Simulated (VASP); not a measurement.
# EuCd (Pm-3m) in VASP: a series of runs, part 2 of 2

VASP 6.6.1. The steps go on from the part before.

## Step 3: Single point, PBEsol, collinear spin, ferromagnetic start

The input, INCAR:

```
PREC = Accurate
ENCUT = 520
EDIFF = 1E-7
ISMEAR = 1
SIGMA = 0.15
LREAL = False
LASPH = True
NELM = 150
ALGO = Normal
ISIF = 2
LWAVE = False
LCHARG = False
ISPIN = 2
MAGMOM = 4.9 0
LORBIT = 11
LMAXMIX = 6
GGA = PS
NBANDS = 26
```

The input, KPOINTS:

```
Automatic mesh
0
Gamma
  7 7 7
```

The input, POSCAR:

```
EuCd
1.0
    3.9168540000      0.0000000000      0.0000000000
    0.0000000000      3.9168540000      0.0000000000
    0.0000000000      0.0000000000      3.9168540000
Eu Cd
1 1
Direct
    0.5000000000      0.5000000000      0.5000000000
    0.0000000000      0.0000000000      0.0000000000
```

Potentials or basis: VASP PAW PBE potentials, release 64 (Eu, Cd).

Run with:

```
> cat potpaw_PBE.64/Eu/POTCAR potpaw_PBE.64/Cd/POTCAR > POTCAR
> mpirun -np 1 vasp_std > vasp.out
```

OUTCAR:

```text
PREC = Accurate
   ENCUT = 520
   EDIFF = 1E-7
   ISMEAR = 1
   LREAL = False
   LASPH = True
   NELM = 150
   ISIF = 2
   ISPIN = 2
   LORBIT = 11
   GGA = PS

 ion  position               nearest neighbor table
   1  0.500  0.500  0.500-   2 3.39   2 3.39   2 3.39   2 3.39   2 3.39   2 3.39   2 3.39   2 3.39

   2  0.000  0.000  0.000-   1 3.39   1 3.39   1 3.39   1 3.39   1 3.39   1 3.39   1 3.39   1 3.39

  LATTYP: Found a simple cubic cell.
 ALAT       =     3.9168540000

  Lattice vectors:

 A1 = (   3.9168540000,   0.0000000000,   0.0000000000)
 A2 = (   0.0000000000,   3.9168540000,   0.0000000000)
 A3 = (   0.0000000000,   0.0000000000,   3.9168540000)

Analysis of symmetry for initial positions (statically):
=====================================================================
 Subroutine PRICEL returns:
 Original cell was already a primitive cell.

 Routine SETGRP: Setting up the symmetry group for a
 simple cubic supercell.

 Subroutine GETGRP returns: Found 48 space group operations
 (whereof 48 operations were pure point group operations)
 out of a pool of 48 trial point group operations.

The static configuration has the point symmetry O_h .

Analysis of symmetry for dynamics (positions and initial velocities):
=====================================================================
 Subroutine PRICEL returns:
 Original cell was already a primitive cell.

 Routine SETGRP: Setting up the symmetry group for a
 simple cubic supercell.

 Subroutine GETGRP returns: Found 48 space group operations
 (whereof 48 operations were pure point group operations)
 out of a pool of 48 trial point group operations.

The dynamic configuration has the point symmetry O_h .

Analysis of structural, dynamic, and magnetic symmetry:
=====================================================================
 Subroutine PRICEL returns:
 Original cell was already a primitive cell.

 Routine SETGRP: Setting up the symmetry group for a
 simple cubic supercell.

 Subroutine GETGRP returns: Found 48 space group operations
 (whereof 48 operations were pure point group operations)
 out of a pool of 48 trial point group operations.

The overall configuration has the point symmetry O_h .

 Subroutine INISYM returns: Found 48 space group operations
 (whereof 48 operations are pure point group operations),
 and found     1 'primitive' translations

----------------------------------------------------------------------------------------

                                     Primitive cell

  volume of cell :      60.0914

  direct lattice vectors                    reciprocal lattice vectors
     3.916854000  0.000000000  0.000000000     0.255306938  0.000000000  0.000000000
     0.000000000  3.916854000  0.000000000     0.000000000  0.255306938  0.000000000
     0.000000000  0.000000000  3.916854000     0.000000000  0.000000000  0.255306938

  length of vectors
     3.916854000  3.916854000  3.916854000     0.255306938  0.255306938  0.255306938

  position of ions in fractional coordinates (direct lattice)
     0.500000000  0.500000000  0.500000000
     0.000000000  0.000000000  0.000000000

  ion indices of the primitive-cell ions
   primitive index   ion index
[... 62 lines left out ...]
   ICHARG =      2    charge: 1-file 2-atom 10-const
   ISPIN  =      2    spin polarized calculation?
   LNONCOLLINEAR =      F non collinear calculations
   LSORBIT =      F    spin-orbit coupling
   LASPH  =      T    aspherical Exc in radial PAW
   ENCUT  =  520.0 eV  38.22 Ry    6.18 a.u.   7.28  7.28  7.28*2*pi/ulx,y,z
   NELM   =    150;   NELMIN=  2; NELMDL= -5     # of ELM steps
   EDIFF  = 0.1E-06   stopping-criterion for ELM
   LREAL  =      F    real-space projection
   EDIFFG = 0.1E-05   stopping-criterion for IOM
   NSW    =      0    number of steps for IOM
   IBRION =     -1    ionic relax: 0-MD 1-quasi-New 2-CG
   NFREE  =      0    steps in history (QN), initial steepest desc. (CG)
   ISIF   =      2    stress and relaxation
   ISYM   =      2    0-nonsym 1-usesym 2-fastsym
   POTIM  = 0.5000    time-step for ionic-motion
   TEBEG  =    0.0;   TEEND  =   0.0 temperature during run
   PSTRESS=    0.0 pullay stress
   NELECT =      29.0000    total number of electrons
   NUPDOWN=      -1.0000    fix difference up-down
   EMIN   =  10.00;   EMAX   =-10.00  energy-range for DOS
   EFERMI =   0.00;   METHOD = LEGACY
   ISMEAR =     1;   SIGMA  =   0.15  broadening in eV -4-tet -1-fermi 0-gaus
   EFERMI_NEDOS =   21; number of points for ismear=-14 and -15
   IALGO  =     38    algorithm
   IMIX   =      4    mixing-type and parameters
     AMIX     =   0.40;   BMIX     =  1.00
     AMIX_MAG =   1.60;   BMIX_MAG =  1.00
  volume/ion in A,a.u.               =      30.05       202.76
  Fermi-wavevector in a.u.,A,eV,Ry     =   1.284114  2.426623 22.435296  1.648948
  Thomas-Fermi vector in A             =   2.416327
   LORBIT       =     11    0 simple, 1 ext, 2 COOP (PROOUT), +10 PAW based schemes
   GGA     = PS    functional components
   LHFCALC =     F    Hartree Fock is set to
   AEXX    =    0.0000 exact exchange contribution
   IVDW    =     0    specifies the selected vdW correction
   LEPSILON=     F    determine dielectric tensor
   LRPA    =     F    only Hartree local field effects (RPA)
 spin polarized calculation
 Methfessel and Paxton  Order N= 1 SIGMA  =   0.15
  energy-cutoff  :      520.00
  volume of cell :       60.09
 maximum number of plane-waves:      1647
 NGX is ok and might be reduce to    30
   NGX = 15   NGY = 15   NGZ = 15

 number of electron      29.0000007 magnetization       7.0564753

 Free energy of the ion-electron system (eV)
  ---------------------------------------------------
  ext. energy  EPLUGINS =         0.00000000
  ---------------------------------------------------
  free energy    TOTEN  =       -13.58260125 eV

  energy without entropy =      -13.61386588  energy(sigma->0) =      -13.59302279

 E-fermi :   2.2113     XC(G=0): -10.0164

 val. band max:        2.1839950719   @ k =   0.4286   0.4286   0.1429
 cond. band min:       2.2303838136   @ k =   0.2857   0.2857   0.1429
 fundamental gap:      0.0463887417
 Fermi energy:         2.2113098741

 spin component 1

 k-point     1 :       0.0000    0.0000    0.0000
  band No.  band energies     occupation
      1     -39.1685      1.00000
      2     -17.8387      1.00000
      3     -17.8387      1.00000
      4     -17.8387      1.00000
      5      -6.3593      1.00000
      6      -6.3593      1.00000
[... 569 lines left out ...]
     25       8.6805      0.00000
     26      10.1935      0.00000
 Fermi energy:         2.2113098741

 spin component 2

 k-point     1 :       0.0000    0.0000    0.0000
  band No.  band energies     occupation
      1     -36.1098      1.00000
      2     -15.5813      1.00000
      3     -15.5813      1.00000
      4     -15.5813      1.00000
      5      -6.3460      1.00000
      6      -6.3460      1.00000
[... 569 lines left out ...]
     25       9.8327      0.00000
     26      11.1574      0.00000

------------------------ aborting loop because EDIFF is reached ----------------------------------------

  FORCE on cell =-STRESS in cart. coord.  units (eV):
  Direction    XX          YY          ZZ          XY          YZ          ZX
  --------------------------------------------------------------------------------------
  -------------------------------------------------------------------------------------
  Total       -0.8145380     -0.8145380     -0.8145380      0.0000000      0.0000000      0.0000000
  in kB      -21.7174987    -21.7174987    -21.7174987      0.0000000      0.0000000      0.0000000
  external PRESSURE =     -21.7174987 kB  Pullay stress =       0.0000000 kB

 VOLUME and BASIS-vectors are now :
 -----------------------------------------------------------------------------
  energy-cutoff  :      520.00
  volume of cell :       60.09
      direct lattice vectors                 reciprocal lattice vectors
     3.916854000  0.000000000  0.000000000     0.255306938  0.000000000  0.000000000
     0.000000000  3.916854000  0.000000000     0.000000000  0.255306938  0.000000000
     0.000000000  0.000000000  3.916854000     0.000000000  0.000000000  0.255306938

 POSITION                                       TOTAL-FORCE (eV/Angst)
 -----------------------------------------------------------------------------------
      1.95843      1.95843      1.95843         0.000000      0.000000      0.000000
      0.00000      0.00000      0.00000         0.000000      0.000000      0.000000
 -----------------------------------------------------------------------------------
    total drift:                                0.000000      0.000000      0.000000

  FREE ENERGIE OF THE ION-ELECTRON SYSTEM (eV)
  ---------------------------------------------------
  free  energy   TOTEN  =       -13.5826012482 eV

  energy  without entropy=      -13.6138658780  energy(sigma->0) =      -13.59302279

 total charge

# of ion       s       p       d       f       tot
--------------------------------------------------
    1        2.060   5.700   0.306   6.629  14.694
    2        0.620   0.274   9.446   0.000  10.341
--------------------------------------------------
tot          2.680   5.974   9.752   6.629  25.035

 magnetization (x)

# of ion       s       p       d       f       tot
--------------------------------------------------
    1       -0.005  -0.093   0.077   6.617   6.596
    2       -0.015   0.021   0.002   0.000   0.008
--------------------------------------------------
tot         -0.019  -0.072   0.080   6.617   6.605
```

OSZICAR:

```text
N       E                     dE             d eps       ncg     rms          rms(c)
DAV:   1     0.195396622924E+03    0.19540E+03   -0.11688E+04  2932   0.471E+03
DAV:   2     0.174037807764E+02   -0.17799E+03   -0.15387E+03  2784   0.396E+02
DAV:   3    -0.770904499695E+01   -0.25113E+02   -0.24437E+02  3064   0.128E+02
DAV:   4    -0.107956012088E+02   -0.30866E+01   -0.30586E+01  4082   0.304E+01
DAV:   5    -0.109511845041E+02   -0.15558E+00   -0.15532E+00  3330   0.784E+00    0.376E+01
DAV:   6    -0.160661646226E+02   -0.51150E+01   -0.35107E+00  2878   0.218E+01    0.216E+01
DAV:   7    -0.139662520976E+02    0.20999E+01   -0.26312E+00  2886   0.232E+01    0.185E+01
DAV:   8    -0.136372571200E+02    0.32899E+00   -0.89302E-01  2726   0.198E+01    0.582E+00
DAV:   9    -0.135976311125E+02    0.39626E-01   -0.19109E-01  3198   0.105E+01    0.521E+00
DAV:  10    -0.135833810244E+02    0.14250E-01   -0.28173E-02  3584   0.206E+00    0.266E+00
DAV:  11    -0.135896523782E+02   -0.62714E-02   -0.28654E-03  3572   0.122E+00    0.247E+00
DAV:  12    -0.135830000577E+02    0.66523E-02   -0.10947E-02  2716   0.237E+00    0.691E-01
DAV:  13    -0.135830284248E+02   -0.28367E-04   -0.11395E-03  3558   0.412E-01    0.474E-01
DAV:  14    -0.135826642982E+02    0.36413E-03   -0.30477E-04  3038   0.451E-01    0.210E-01
DAV:  15    -0.135826179933E+02    0.46305E-04   -0.76957E-05  3696   0.971E-02    0.110E-01
DAV:  16    -0.135825998220E+02    0.18171E-04   -0.27609E-05  3066   0.144E-01    0.255E-02
DAV:  17    -0.135826011656E+02   -0.13436E-05   -0.49806E-06  3718   0.245E-02    0.111E-02
DAV:  18    -0.135826012482E+02   -0.82631E-07   -0.54280E-07  3350   0.134E-02
   1 F= -.13582601E+02 E0= -.13593023E+02  d E =0.312646E-01  mag=     7.0557
```

stdout:

```text
POSCAR found type information on POSCAR EuCd
 POSCAR found :  2 types and       2 ions
 scaLAPACK will be used
 -----------------------------------------------------------------------------
|                                                                             |
|                                                                             |
|     You enforced a specific xc type in the INCAR file but a different       |
|     I HOPE YOU KNOW WHAT YOU ARE DOING!                                     |
|                                                                             |
 -----------------------------------------------------------------------------

 LDA part: xc-table for (Slater+PW92), standard interpolation
 POSCAR, INCAR and KPOINTS ok, starting setup
 FFT: planning ... GRIDC
 FFT: planning ... GRID_SOFT
 FFT: planning ... GRID
 WAVECAR not read
 entering main loop
```

Run time: 2.4 min. Hardware: 1 thread of AMD EPYC 7R13, shared host; peak memory 0.2 GiB.

What came out:

| Item | Value |
| --- | --- |
| Free energy | -13.5826 eV |
| Pressure | -2.2 GPa |
| Net moment | 7.06 μB per cell |
| Site moments | Eu +6.60; Cd +0.01 μB |
| Valence electrons inside the program's atomic spheres | Eu 14.69; Cd 10.34 |

Caveat: the PAW data sets were made with another functional, which shifts forces and pressure a little; spin-orbit coupling is left out, which moves the levels of the heavy elements; semilocal functionals describe open f shells poorly, which spoils levels, moments and volumes.
